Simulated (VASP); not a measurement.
# SrIrO3 (Pm-3m) in VASP: further runs

One crystal, SrIrO3, is run at these levels: PBEsol; tasks: single point.

Everything below comes from runs of VASP 6.6.1. Logs are shortened: lines on timing, memory, paths and dates and some standing lists are left out, and cuts for length are marked.

## 1. The crystal as given

Symmetry: Pm-3m, No. 221, cubic system. The conventional cell has a = 4.025 Å, b = 4.025 Å, c = 4.025 Å, α = 90.00°, β = 90.00°, γ = 90.00°. Sr (site symmetry m-3m) has 12 O at 2.85 Å as nearest neighbours. Ir (site symmetry m-3m) is surrounded by 6 O at 2.01 Å. O (site symmetry 4/mmm) has 2 Ir at 2.01 Å as nearest neighbours.

Measurements of this composition are mostly on another form, of space group No. 62.

## 2. Single point, PBEsol

INCAR

```
SYSTEM = SrIrO3
PREC = Accurate
ENCUT = 520
EDIFF = 1E-6
ISMEAR = 0
SIGMA = 0.05
LREAL = .False.
LASPH = .True.
NELM = 100
ALGO = Normal
ISIF = 2
LWAVE = .False.
LCHARG = .False.
GGA = PS
NBANDS = 26
```

KPOINTS

```
Automatic mesh
0
Gamma
  6 6 6
  0 0 0
```

POSCAR

```
SrIrO3
1.0
    4.0245259107      0.0000000000      0.0000000000
    0.0000000000      4.0245259107      0.0000000000
    0.0000000000      0.0000000000      4.0245259107
Sr Ir O
1 1 3
Direct
    0.0000000000      0.0000000000      0.0000000000
    0.5000000000      0.5000000000      0.5000000000
    0.5000000000      0.5000000000      0.0000000000
    0.5000000000      0.0000000000      0.5000000000
    0.0000000000      0.5000000000      0.5000000000
```

Potentials or basis: VASP PAW PBE potentials, release 64 (Sr_sv, Ir, O).

The run is started by

```sh
$ cat potpaw_PBE.64/Sr_sv/POTCAR potpaw_PBE.64/Ir/POTCAR potpaw_PBE.64/O/POTCAR > POTCAR
$ mpirun -np 1 vasp_std > vasp.out
```

OUTCAR:

```text
SYSTEM = SrIrO3
   PREC = Accurate
   ENCUT = 520
   EDIFF = 1E-6
   ISMEAR = 0
   LREAL = .False.
   LASPH = .True.
   NELM = 100
   ISIF = 2
   GGA = PS

 ion  position               nearest neighbor table
   1  0.000  0.000  0.000-   3 2.85   4 2.85   5 2.85   4 2.85   5 2.85   3 2.85   5 2.85   5 2.85
                             3 2.85   4 2.85   4 2.85   3 2.85   2 3.49   2 3.49   2 3.49   2 3.49
   2  0.500  0.500  0.500-   3 2.01   4 2.01   5 2.01   3 2.01   4 2.01   5 2.01   1 3.49   1 3.49
                             1 3.49   1 3.49   1 3.49   1 3.49   1 3.49   1 3.49
   3  0.500  0.500  0.000-   2 2.01   2 2.01   1 2.85   1 2.85   1 2.85   1 2.85
   4  0.500  0.000  0.500-   2 2.01   2 2.01   1 2.85   1 2.85   1 2.85   1 2.85
   5  0.000  0.500  0.500-   2 2.01   2 2.01   1 2.85   1 2.85   1 2.85   1 2.85

  LATTYP: Found a simple cubic cell.
 ALAT       =     4.0245259107

  Lattice vectors:

 A1 = (   4.0245259107,   0.0000000000,   0.0000000000)
 A2 = (   0.0000000000,   4.0245259107,   0.0000000000)
 A3 = (   0.0000000000,   0.0000000000,   4.0245259107)

Analysis of symmetry for initial positions (statically):
=====================================================================
 Subroutine PRICEL returns:
 Original cell was already a primitive cell.

 Routine SETGRP: Setting up the symmetry group for a
 simple cubic supercell.

 Subroutine GETGRP returns: Found 48 space group operations
 (whereof 48 operations were pure point group operations)
 out of a pool of 48 trial point group operations.

The static configuration has the point symmetry O_h .

Analysis of symmetry for dynamics (positions and initial velocities):
=====================================================================
 Subroutine PRICEL returns:
 Original cell was already a primitive cell.

 Routine SETGRP: Setting up the symmetry group for a
 simple cubic supercell.

 Subroutine GETGRP returns: Found 48 space group operations
 (whereof 48 operations were pure point group operations)
 out of a pool of 48 trial point group operations.

The dynamic configuration has the point symmetry O_h .

 Subroutine INISYM returns: Found 48 space group operations
 (whereof 48 operations are pure point group operations),
 and found     1 'primitive' translations

----------------------------------------------------------------------------------------

                                     Primitive cell

  volume of cell :      65.1845

  direct lattice vectors                    reciprocal lattice vectors
     4.024525911  0.000000000  0.000000000     0.248476472  0.000000000  0.000000000
     0.000000000  4.024525911  0.000000000     0.000000000  0.248476472  0.000000000
     0.000000000  0.000000000  4.024525911     0.000000000  0.000000000  0.248476472

  length of vectors
     4.024525911  4.024525911  4.024525911     0.248476472  0.248476472  0.248476472

  position of ions in fractional coordinates (direct lattice)
     0.000000000  0.000000000  0.000000000
     0.500000000  0.500000000  0.500000000
     0.500000000  0.500000000  0.000000000
     0.500000000  0.000000000  0.500000000
     0.000000000  0.500000000  0.500000000

  ion indices of the primitive-cell ions
   primitive index   ion index
                 1           1
                 2           2
                 3           3
                 4           4
                 5           5

----------------------------------------------------------------------------------------

 KPOINTS: Automatic mesh

Automatic generation of k-mesh.
 Grid dimensions read from file:
 generate k-points for:    6    6    6

 Generating k-lattice:

  Cartesian coordinates                     Fractional coordinates (reciprocal lattice)
     0.041412745  0.000000000  0.000000000     0.166666667  0.000000000  0.000000000
     0.000000000  0.041412745  0.000000000     0.000000000  0.166666667  0.000000000
     0.000000000  0.000000000  0.041412745     0.000000000  0.000000000  0.166666667

  Length of vectors
     0.041412745  0.041412745  0.041412745

  Shift w.r.t. Gamma in fractional coordinates (k-lattice)
     0.000000000  0.000000000  0.000000000

 Subroutine IBZKPT returns following result:
 ===========================================

 Found     20 irreducible k-points:

 Following reciprocal coordinates:
            Coordinates               Weight
  0.000000  0.000000  0.000000      1.000000
  0.166667  0.000000  0.000000      6.000000
  0.333333  0.000000  0.000000      6.000000
  0.500000  0.000000  0.000000      3.000000
  0.166667  0.166667  0.000000     12.000000
  0.333333  0.166667  0.000000     24.000000
[... 12 lines left out ...]
  0.500000  0.500000  0.333333      6.000000
  0.500000  0.500000  0.500000      1.000000
   k-points           NKPTS =     20   k-points in BZ     NKDIM =     20   number of bands    NBANDS=     26
   number of dos      NEDOS =    301   number of ions     NIONS =      5
   total plane-waves  NPLWV =  27000
   dimension x,y,z NGX =    30 NGY =   30 NGZ =   30
   dimension x,y,z NGXF=    60 NGYF=   60 NGZF=   60
   ions per type =               1   1   3
   NGX,Y,Z   is equivalent  to a cutoff of  12.39, 12.39, 12.39 a.u.
   NGXF,Y,Z  is equivalent  to a cutoff of  24.78, 24.78, 24.78 a.u.
 SYSTEM =  SrIrO3
   PREC   = accura    normal or accurate (medium, high low for compatibility)
   ISTART =      0    job   : 0-new  1-cont  2-samecut
   ICHARG =      2    charge: 1-file 2-atom 10-const
   ISPIN  =      1    spin polarized calculation?
   LNONCOLLINEAR =      F non collinear calculations
   LSORBIT =      F    spin-orbit coupling
   LASPH  =      T    aspherical Exc in radial PAW
   ENCUT  =  520.0 eV  38.22 Ry    6.18 a.u.   7.48  7.48  7.48*2*pi/ulx,y,z
   NELM   =    100;   NELMIN=  2; NELMDL= -5     # of ELM steps
   EDIFF  = 0.1E-05   stopping-criterion for ELM
   LREAL  =      F    real-space projection
   EDIFFG = 0.1E-04   stopping-criterion for IOM
   NSW    =      0    number of steps for IOM
   IBRION =     -1    ionic relax: 0-MD 1-quasi-New 2-CG
   NFREE  =      0    steps in history (QN), initial steepest desc. (CG)
   ISIF   =      2    stress and relaxation
   ISYM   =      2    0-nonsym 1-usesym 2-fastsym
   POTIM  = 0.5000    time-step for ionic-motion
   TEBEG  =    0.0;   TEEND  =   0.0 temperature during run
   PSTRESS=    0.0 pullay stress
   NELECT =      37.0000    total number of electrons
   NUPDOWN=      -1.0000    fix difference up-down
   EMIN   =  10.00;   EMAX   =-10.00  energy-range for DOS
   EFERMI =   0.00;   METHOD = LEGACY
   ISMEAR =     0;   SIGMA  =   0.05  broadening in eV -4-tet -1-fermi 0-gaus
   EFERMI_NEDOS =   21; number of points for ismear=-14 and -15
   IALGO  =     38    algorithm
   IMIX   =      4    mixing-type and parameters
     AMIX     =   0.40;   BMIX     =  1.00
     AMIX_MAG =   1.60;   BMIX_MAG =  1.00
  volume/ion in A,a.u.               =      13.04        87.98
  Fermi-wavevector in a.u.,A,eV,Ry     =   1.355483  2.561491 24.998442  1.837334
  Thomas-Fermi vector in A             =   2.482567
   LORBIT       =      0    0 simple, 1 ext, 2 COOP (PROOUT), +10 PAW based schemes
   GGA     = PS    functional components
   LHFCALC =     F    Hartree Fock is set to
   AEXX    =    0.0000 exact exchange contribution
   IVDW    =     0    specifies the selected vdW correction
   LEPSILON=     F    determine dielectric tensor
   LRPA    =     F    only Hartree local field effects (RPA)
 non-spin polarized calculation
 Gauss-broadening in eV      SIGMA  =   0.05
  energy-cutoff  :      520.00
  volume of cell :       65.18
 maximum number of plane-waves:      1775
 NGX is ok and might be reduce to    30
   NGX = 15   NGY = 15   NGZ = 15

 number of electron      36.9999979 magnetization

 Free energy of the ion-electron system (eV)
  ---------------------------------------------------
  ext. energy  EPLUGINS =         0.00000000
  ---------------------------------------------------
  free energy    TOTEN  =       -34.88640907 eV

  energy without entropy =      -34.87616224  energy(sigma->0) =      -34.88128566

 E-fermi :   4.8108     XC(G=0): -11.3894

 val. band max:        4.8058136112   @ k =   0.3333   0.3333   0.3333
 cond. band min:       4.8152420273   @ k =   0.5000   0.5000   0.1667
 fundamental gap:      0.0094284161
 Fermi energy:         4.8108048519

 k-point     1 :       0.0000    0.0000    0.0000
  band No.  band energies     occupation
      1     -29.6279      2.00000
      2     -14.6488      2.00000
      3     -13.6638      2.00000
      4     -13.6638      2.00000
      5     -11.6171      2.00000
      6     -11.6171      2.00000
[... 18 lines left out ...]
     25      11.2923      0.00000
     26      11.2923      0.00000

 k-point     2 :       0.1667    0.0000    0.0000
  band No.  band energies     occupation
      1     -29.6240      2.00000
      2     -14.6218      2.00000
      3     -13.6568      2.00000
      4     -13.6305      2.00000
      5     -11.6086      2.00000
      6     -11.6086      2.00000
[... 18 lines left out ...]
     25      11.2015      0.00000
     26      11.4986      0.00000

 k-point     3 :       0.3333    0.0000    0.0000
  band No.  band energies     occupation
      1     -29.6162      2.00000
      2     -14.6374      2.00000
      3     -13.6425      2.00000
      4     -13.4416      2.00000
      5     -11.5915      2.00000
      6     -11.5915      2.00000
[... 456 lines left out ...]
 k-point    19 :       0.5000    0.5000    0.3333
  band No.  band energies     occupation
      1     -29.5900      2.00000
      2     -13.4672      2.00000
      3     -13.3549      2.00000
      4     -13.3549      2.00000
      5     -11.7506      2.00000
      6     -11.6916      2.00000
[... 18 lines left out ...]
     25      11.9789      0.00000
     26      12.6861      0.00000

 k-point    20 :       0.5000    0.5000    0.5000
  band No.  band energies     occupation
      1     -29.5869      2.00000
      2     -13.2606      2.00000
      3     -13.2606      2.00000
      4     -13.2606      2.00000
      5     -11.8179      2.00000
      6     -11.8179      2.00000
[... 18 lines left out ...]
     25      12.4373      0.00000
     26      12.5031      0.00000

------------------------ aborting loop because EDIFF is reached ----------------------------------------

  FORCE on cell =-STRESS in cart. coord.  units (eV):
  Direction    XX          YY          ZZ          XY          YZ          ZX
  --------------------------------------------------------------------------------------
  -------------------------------------------------------------------------------------
  Total       -3.7529193     -3.7529193     -3.7529193     -0.0000000      0.0000000     -0.0000000
  in kB      -92.2434685    -92.2434685    -92.2434685     -0.0000000      0.0000000     -0.0000000
  external PRESSURE =     -92.2434685 kB  Pullay stress =       0.0000000 kB

 VOLUME and BASIS-vectors are now :
 -----------------------------------------------------------------------------
  energy-cutoff  :      520.00
  volume of cell :       65.18
      direct lattice vectors                 reciprocal lattice vectors
     4.024525911  0.000000000  0.000000000     0.248476472  0.000000000  0.000000000
     0.000000000  4.024525911  0.000000000     0.000000000  0.248476472  0.000000000
     0.000000000  0.000000000  4.024525911     0.000000000  0.000000000  0.248476472

 POSITION                                       TOTAL-FORCE (eV/Angst)
 -----------------------------------------------------------------------------------
      0.00000      0.00000      0.00000         0.000000      0.000000      0.000000
      2.01226      2.01226      2.01226         0.000000      0.000000      0.000000
      2.01226      2.01226      0.00000         0.000000      0.000000      0.000000
      2.01226      0.00000      2.01226         0.000000      0.000000      0.000000
      0.00000      2.01226      2.01226         0.000000      0.000000      0.000000
 -----------------------------------------------------------------------------------
    total drift:                                0.000000      0.000000     -0.000000

  FREE ENERGIE OF THE ION-ELECTRON SYSTEM (eV)
  ---------------------------------------------------
  free  energy   TOTEN  =       -34.8864090706 eV

  energy  without entropy=      -34.8761622413  energy(sigma->0) =      -34.88128566
```

It took 21 s on 1 thread of Intel Xeon Platinum 8488C (Sapphire Rapids), shared host; peak memory 0.19 GiB.

Results:

```yaml
Free_energy: -34.8864 eV
Pressure: -9.2 GPa
Band_gap_on_the_k_mesh: none (metal or under the smearing width)
```

Caveat: the PAW data sets were made with another functional, which shifts forces and pressure a little; an odd number of electrons without spin polarisation forces a metal; a magnetic or distorted state may lie lower. The run has no spin-orbit coupling, so splittings on Ir are missing.

## 3. Single point, PBEsol

This run uses another cell than the first one, of 13.29 Å³/atom, 1.020 times its volume.

INCAR

```
PREC     = Accurate       # precision mode
ENCUT    = 520            # plane-wave cutoff, eV
EDIFF    = 1E-7           # SCF threshold, eV
ISMEAR   = 0              # smearing method
SIGMA    = 0.05           # smearing width, eV
LREAL    = False          # projectors in reciprocal space
LASPH    = True           # aspherical terms in the spheres
NELM     = 80             # most SCF steps
ALGO     = Normal         # electronic algorithm
ISIF     = 2              # what is computed and relaxed
LWAVE    = False          # write WAVECAR
LCHARG   = True           # write CHGCAR
GGA      = PS             # functional
LELF     = True           # ELF
LVHAR    = True         
NBANDS   = 26             # bands
```

KPOINTS

```
Automatic mesh
0
Gamma
  6 6 6
```

POSCAR, as its differences from that of step 2:

```diff
@@ -2,5 +2,5 @@
 1.0
-    4.0245259107      0.0000000000      0.0000000000
-    0.0000000000      4.0245259107      0.0000000000
-    0.0000000000      0.0000000000      4.0245259107
+    4.0506599281      0.0000000000      0.0000000000
+    0.0000000000      4.0506599281      0.0000000000
+    0.0000000000      0.0000000000      4.0506599281
 Sr Ir O
```

Potentials or basis: VASP PAW PBE potentials, release 64 (Sr_sv, Ir, O).

The run is started by

```sh
$ cat potpaw_PBE.64/Sr_sv/POTCAR potpaw_PBE.64/Ir/POTCAR potpaw_PBE.64/O/POTCAR > POTCAR
$ mpirun -np 1 vasp_std > vasp.out
```

Run time: 26 s. Hardware: 1 thread of Intel Xeon Platinum 8488C (Sapphire Rapids), shared host; peak memory 0.18 GiB.

It converged, with:

| Item | Value |
| --- | --- |
| Free energy | -34.8032 eV |
| Pressure | -12.0 GPa |
| Band gap on the k mesh | none (metal or under the smearing width) |

Levels at points of the mesh, in eV from the Fermi level:
```tsv
k point	band 16	band 17	band 18	band 19	band 20	band 21	band 22	band 23
(0.00, 0.00, 0.00)	-2.76	-2.44	-2.44	-2.44	-0.50	-0.50	3.11	3.72
(0.50, 0.00, 0.00)	-2.76	-2.76	-0.50	-0.04	-0.04	2.03	5.28	5.34
(0.50, 0.50, 0.00)	-1.80	-0.11	-0.11	0.27	0.61	5.46	5.77	6.22
(0.50, 0.50, 0.50)	-1.73	0.56	0.56	0.56	4.81	4.81	4.81	5.46
```

Caveat: the PAW data sets were made with another functional, which shifts forces and pressure a little; an odd number of electrons without spin polarisation forces a metal; a magnetic or distorted state may lie lower.

## 4. Single point, PBEsol

This run uses another cell than the first one, of 13.55 Å³/atom, 1.039 times its volume.

INCAR

```
SYSTEM = SrIrO3
PREC = Accurate ; ENCUT = 520
EDIFF = 1E-6 ; ISMEAR = 0
SIGMA = 0.05 ; LREAL = .False.
LASPH = .True. ; NELM = 80
ALGO = Normal ; ISIF = 2
LWAVE = .False. ; LCHARG = .False.
GGA = PS ; NBANDS = 26
```

KPOINTS

```
Automatic mesh
0
Gamma
  6 6 6
  0 0 0
```

POSCAR, as its differences from that of step 3:

```diff
@@ -2,5 +2,5 @@
 1.0
-    4.0506599281      0.0000000000      0.0000000000
-    0.0000000000      4.0506599281      0.0000000000
-    0.0000000000      0.0000000000      4.0506599281
+    4.0764610055      0.0000000000      0.0000000000
+    0.0000000000      4.0764610055      0.0000000000
+    0.0000000000      0.0000000000      4.0764610055
 Sr Ir O
```

The run is started by

```sh
$ cat potpaw_PBE.64/Sr_sv/POTCAR potpaw_PBE.64/Ir/POTCAR potpaw_PBE.64/O/POTCAR > POTCAR
$ mpirun -np 1 vasp_std > vasp.out
```

Run time: 24 s. Hardware: 1 thread of Intel Xeon Platinum 8488C (Sapphire Rapids), shared host; peak memory 0.18 GiB.

The run converged. Its results:

```yaml
Free_energy: -34.6994 eV
Pressure: -14.3 GPa
Band_gap_on_the_k_mesh: none (metal or under the smearing width)
```

Levels at points of the mesh, in eV from the Fermi level:
| k point | band 16 | band 17 | band 18 | band 19 | band 20 | band 21 | band 22 | band 23 |
| --- | --- | --- | --- | --- | --- | --- | --- | --- |
| (0.00, 0.00, 0.00) | -2.66 | -2.37 | -2.37 | -2.37 | -0.54 | -0.54 | 3.01 | 3.76 |
| (0.50, 0.00, 0.00) | -2.67 | -2.67 | -0.53 | -0.03 | -0.03 | 1.92 | 5.24 | 5.34 |
| (0.50, 0.50, 0.00) | -1.73 | -0.11 | -0.11 | 0.27 | 0.54 | 5.31 | 5.75 | 6.20 |
| (0.50, 0.50, 0.50) | -1.66 | 0.54 | 0.54 | 0.54 | 4.81 | 4.81 | 4.81 | 5.32 |

Caveat: the PAW data sets were made with another functional, which shifts forces and pressure a little; an odd number of electrons without spin polarisation forces a metal; a magnetic or distorted state may lie lower. The run has no spin-orbit coupling, so splittings on Ir are missing.

## 5. The runs side by side

```tsv
cell	gap on the mesh (eV)	pressure (GPa)
Pm-3m, 13.04 Å³/atom	none	-9.2
Pm-3m, 13.29 Å³/atom	none	-12.0
Pm-3m, 13.55 Å³/atom	none	-14.3
```

Alike in all rows: task single point; level PBEsol; potentials or basis VASP PAW PBE potentials, release 64 (Sr_sv, Ir, O); no spin polarisation; k mesh 6 × 6 × 6; cutoff (eV) 520; smearing gaussian 0.05 eV.

Every run on the cell as given and a fine mesh finds a metal.

Caveats: the PAW data sets were made with another functional, which shifts forces and pressure a little; an odd number of electrons without spin polarisation forces a metal; a magnetic or distorted state may lie lower.

Absolute energies hang on the potentials; compare differences alone.
